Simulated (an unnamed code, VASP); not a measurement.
# Cross-check of YIn between VASP and the unnamed code, part 2 of 2

One calculation is typed for both programs; each brings its own data sets. How far apart do they land? The cell is taken from a series of runs on this material, whose earlier steps may have relaxed, scaled, displaced or heated it; both programs get it as it stands.

VASP 6.6.1 and the unnamed code.

So far: The starting structure; VASP: zone-centre phonons, PBEsol.

### 3. The unnamed code: zone-centre phonons, PBEsol

Level of this step: the unnamed code beside VASP: Kohn-Sham DFT, plane waves, PBEsol (unnamed code).

The unnamed code runs on its default PAW (the set named soft_2) files.

The same cell, functional, mesh and smearing now go to the unnamed code, which takes its cutoff from its data sets.

The input, input.yaml:

```yaml
crystal:
  lattice:
    - [3.7093767951, 0.0, 0.0]
    - [0.0, 3.7093767951, 0.0]
    - [0.0, 0.0, 3.7093767951]
  atoms:
    - { symbol: "Y", position: [0.5, 0.5, 0.5] }
    - { symbol: In, position: [0.0, 0.0, 0.0] }
kpoints:
  mp_grid: { grid: [16, 16, 16] }
hamiltonian:
  xc: pbesol
scf:
  occupations: { method: fermi_dirac, width: 0.1 }
output:
  eigenvalues: true
phonons:
  method: dfpt
  qpoints:
    - [0, 0, 0]
    - [0.0, 0.0625, 0.0]
    - [0.0, 0.1875, 0.0]
    - [0.0, 0.3125, 0.0]
    - [0.0, 0.4375, 0.0]
```

On the command line:

```sh
dft run input.yaml --threads 4 --pin off --max-ram 8192MiB --backend cpu --events-out ev --progress --plain --runs-dir out
```

Numbers of over 12 decimals in the logs are rounded to 6 here.

What it wrote:

```text
Engine: dft, aarch64-unknown-linux-gnu
Pseudopotentials: kind: paw
Pseudopotential: Y, paw, valence charge 11, recommended cutoff 420 eV (normal), Y.paw
Pseudopotential: In, paw, valence charge 13, recommended cutoff 420 eV (normal), In.paw
Functional definition: PBEsol
  exchange = pbesol_x
  correlation = pbesol_c
Crystal: 2 atoms, lattice volume = 51.039 Å³
Basis set: ecut = 420 eV, 1021 PW (Γ), exchange–correlation on 50×50×50 points (8 copies of the dense FFT grid, shifted against one another)
Bands: 16, of which v1, the nominal top of the filled ones, is band 12 counted from 1 (11 counted from 0)
Symmetry: 48 space group operations
k-points: 165 of 4096
Non-local potential: Y, projectors of the file, l = 0: 3, l = 1: 2, l = 2: 2, l = 3: 1
Non-local potential: In, projectors of the file, l = 0: 2, l = 1: 2, l = 2: 2, l = 3: 2
PAW form: soft (Blöchl's): semilocal exchange-correlation on the pseudo side does not see the compensation charge
PAW frozen core: Y, regenerated for the run's functional, and the local potential with it (the file was generated under x = pbe(κ = 0.804, μ = 0.219515), c = pbe(β = 0.066725))
PAW frozen core: In, regenerated for the run's functional, and the local potential with it (the file was generated under x = pbe(κ = 0.804, μ = 0.219515), c = pbe(β = 0.066725))
PAW one-centre angular grid: Y, 590 points (default); XC on 64 Gauss nodes
PAW one-centre angular grid: In, 590 points (default); XC on 64 Gauss nodes
Initial density: superposition of atomic densities (neutral atoms: chi_scale 0, normalization atom), corrected by the library's trained network
Initial wavefunctions: pseudopotential atomic-orbital guess
Functional: x = pbesol(κ = 0.804, μ = 0.123457), c = pbesol(β = 0.046)
SCF iter   1: F=—  HF=-9321.620322 eV  |F-HF|=—  |Δ(HF+E_count)|=         —  Δρ=3.47e-3  dr2=9.74e-3  ethr=1.77e-3  ⟨swp⟩=5.8  Hψ=13124  notcnv=0
preconditioner: auto → Kerker (q_TF=auto, 2.406 Å⁻¹)  [metal: Δε(μ)=0.015 eV  Ē_g=15.641 eV  σ=0.100 eV  W_gap=0.04  n_scr=18 (ndim 8)  ℏωp=24.4 eV  f_vac=0.000  D(μ)=1.04/eV (n_scr^D=6)]
SCF iter   2: F=—  HF=-9321.616387 eV  |F-HF|=—  |Δ(HF+E_count)|=   3.93e-3  Δρ=1.66e-3  dr2=2.78e-3  ethr=4.06e-5  ⟨swp⟩=1.5  Hψ=4386  notcnv=0
SCF iter   3: F=—  HF=-9321.615560 eV  |F-HF|=—  |Δ(HF+E_count)|=   8.27e-4  Δρ=4.35e-4  dr2=9.99e-5  ethr=1.16e-5  ⟨swp⟩=2.0  Hψ=3975  notcnv=0
SCF iter   4: F=—  HF=-9321.615525 eV  |F-HF|=—  |Δ(HF+E_count)|=   3.54e-5  Δρ=2.29e-4  dr2=2.21e-5  ethr=4.16e-7  ⟨swp⟩=2.0  Hψ=3978  notcnv=0
SCF iter   5: F=—  HF=-9321.615515 eV  |F-HF|=—  |Δ(HF+E_count)|=   1.00e-5  Δρ=2.65e-5  dr2=1.82e-7  ethr=9.20e-8  ⟨swp⟩=2.0  Hψ=3969  notcnv=0
SCF iter   6: F=—  HF=-9321.615514 eV  |F-HF|=—  |Δ(HF+E_count)|=   3.78e-7  Δρ=6.06e-6  dr2=1.06e-8  ethr=7.60e-10  ⟨swp⟩=2.0  Hψ=4347  notcnv=0
SCF iter   7: F=—  HF=-9321.615514 eV  |F-HF|=—  |Δ(HF+E_count)|=   2.86e-9  Δρ=5.68e-7  dr2=9.21e-11  ethr=4.40e-11  ⟨swp⟩=2.1  Hψ=4003  notcnv=0
SCF iter   8: F=-9321.615514 eV  HF=-9321.615514 eV  |F-HF|=0.00e0  |Δ(HF+E_count)|=  6.18e-11  Δρ=7.16e-8  dr2=1.59e-12  ethr=1.00e-12  ⟨swp⟩=5.5  Hψ=11476  notcnv=0
SCF 1 converged in 8 iterations: F = -9321.615514 eV  dr2 = 1.59e-12
  greatest PAW one-centre occupation: 0.992 electrons in one spin orbital (limit 2), on the Y atom at site 0 (counted from 0), in its partial waves of l = 0
NSCF: frozen V_eff on 165 k-points
NSCF: frozen V_eff on 405 k-points
DFPT response loops at q = (0, 0, 0) (fractional): preconditioner auto → Kerker (q_TF=auto, 2.406 Å⁻¹) (partly filled bands, converged f_vac=0.000); β = 1.00, the filter's whole step (`scf.mixing.beta` (0.50) is not read by the response loops under this deck's `scf.mixing.preconditioner`; to damp them name `kerker` or `kerker_dos`, under which they read `scf.mixing.beta`, and type it under 1.00, their step now; both keys bind the ground state too); Broyden in place of MSR1
NSCF: frozen V_eff on 2592 k-points
DFPT response loops at q = (0, 0.0625, 0) (fractional): mixed as the last ones told, above
NSCF: frozen V_eff on 2592 k-points
DFPT response loops at q = (0, 0.1875, 0) (fractional): mixed as the last ones told, above
NSCF: frozen V_eff on 2592 k-points
DFPT response loops at q = (0, 0.3125, 0) (fractional): mixed as the last ones told, above
NSCF: frozen V_eff on 2592 k-points
DFPT response loops at q = (0, 0.4375, 0) (fractional): mixed as the last ones told, above
SCF converged after 8 iterations
Free energy (F): -9321.615514 eV
Harris-Foulkes:  -9321.615514 eV  (|F-HF|=0.00e0)
Internal energy: -9321.580064 eV  (E = F + TS)
E sigma→0 (E₀):  -9321.597789 eV
Entropy (-TS):   -0.035450 eV (-17.725 meV/atom)
Fermi energy:    11.634220 eV
--- Per-component energies (eV) ---
  E_band       = -104.656639
  E_kinetic    = 550.070496
  E_local      = -1592.870702  (includes V_loc(G=0)·N_el)
  E_nonlocal   = 418.296955
  E_hartree    = 587.651499
  E_xc         = -386.981012
  E_vxc        = -300.374427  (∫ρ·V_xc dr)
  E_paw        = -6855.892135  (= ΣΔE_a)
  E_vpaw       = -355.081990  (= ΣTr[D̂ρ^β])
  E_aug_tail   = 0.000028  (compensation charges beyond the density's cutoff)
  E_ewald      = -2042.239868
  E_core_change = 0.384675  (= ΣΔE_core)
  E_smearing   = -0.035450  (= −TS)
  E_closure    = -0.000000  (closes the sum)
  Σ components = -9321.615514   (vs F -9321.615514, Δ=0.00e0)
--- Band table (eV; the first three rows and the last of 165) ---
  k-point 0: bands = [... 8 lower, -2.6806, 3.4071, 11.2594, 11.2594, 14.7010, 14.7010, 14.7010, 15.2314]
  k-point 1: bands = [... 8 lower, -2.6803, 3.4595, 11.2110, 11.2739, 14.3407, 14.3407, 14.5319, 15.2329]
  k-point 2: bands = [... 8 lower, -2.6793, 3.6154, 11.0133, 11.3159, 13.8458, 13.8458, 14.2448, 15.2370]
  k-point 164: bands = [... 8 lower, -2.5462, 9.0110, 9.0110, 9.0110, 9.1297, 15.5308, 15.5308, 15.5308]
--- Phonons (Γ-DFPT): 2 representative perturbations + reference (Σ response iterations 6) ---
  ASR residual: 4.027e-4 → 0.000e0 eV/Å²; symmetrization residual: 6.851e-7 eV/Å²
  ASR residual per site (eV/Å²): 4.03e-4 8.88e-6
  Γ frequencies (cm⁻¹): 0.00 0.00 0.00 132.92 132.92 132.92
  non-analytic LO–TO correction: not included (Born effective charges unavailable; polar crystals: no LO–TO splitting at Γ)
--- Phonons (arbitrary-q DFPT): 5 explicit q-points ---
  q = [0, 0, 0] (of the zone-centre solve; hermiticity 4.21e-7, symmetrization 4.27e-12): -0.00 -0.00 -0.00 132.92 132.92 132.92
  q = [0, 0.0625, 0] (4 solved perturbations in 4032 linear systems a pass and spin channel, the states on 1296 of 4096 k-point pairs; hermiticity 1.98e-6, symmetrization 1.65e-10): 15.34 15.34 18.36 132.43 132.43 134.28
  q = [0, 0.1875, 0] (4 solved perturbations in 4032 linear systems a pass and spin channel, the states on 1296 of 4096 k-point pairs; hermiticity 1.33e-5, symmetrization 1.02e-10): 44.99 44.99 53.17 128.62 128.62 142.35
  q = [0, 0.3125, 0] (4 solved perturbations in 4032 linear systems a pass and spin channel, the states on 1296 of 4096 k-point pairs; hermiticity 8.25e-6, symmetrization 1.49e-10): 70.19 70.19 84.94 120.93 120.93 149.96
  q = [0, 0.4375, 0] (4 solved perturbations in 4032 linear systems a pass and spin channel, the states on 1296 of 4096 k-point pairs; hermiticity 2.42e-6, symmetrization 3.30e-11): 86.96 86.96 108.80 111.21 111.21 152.43
  sum rule: each row above includes the acoustic sum rule's correction from the zone centre's row sums; it moved no ω² by more than (1.11 cm⁻¹)²
```

The job ended after 10 min (4 threads of Arm Neoverse N1, shared host; peak memory 2.6 GiB).

### 4. Comparison

Known differences besides the potentials themselves: the cutoff is 420 eV in the unnamed code and 500 eV in VASP; the unnamed code makes its cores anew for this functional, VASP keeps those of its PBE data sets. Total energies have different zeros and are not compared.

The two programs side by side:

| quantity | unnamed code | VASP | difference |
| --- | --- | --- | --- |
| optical mode 1 to 3 (cm⁻¹) | 132.9 | 133.6 | -0.50 % |

Modes are paired by rising frequency, not by their patterns, so a pair may set unlike modes beside each other; they are those without the splitting of longitudinal modes.

### 5. Results

| Property | Result |
| --- | --- |
| r.m.s. difference of the optical zone-centre modes, each program's sorted by frequency (zone-centre phonons, PBEsol) | 0.66 cm⁻¹ |

**Reading.** The r.m.s. difference of the optical zone-centre modes, each program's sorted by frequency is 0.66 cm⁻¹ (zone-centre phonons, PBEsol). How closely two codes agree says nothing of how well the functional describes the real material.

[Lines on the potential files, build, host, timing and source positions are cut from VASP's logs without a mark.]

[Logs are printed without paths, hosts, clocks, repeated set-up lines and the standing remarks that a program may print on its own settings, such as how far it seeks lower states.]

[Hosts, paths, dates, database ids (printed as entryN), source tags and the programs' standing remarks are cut or masked in the printed files.]

[VASP runs that did not converge can be left out without a line of their own.]
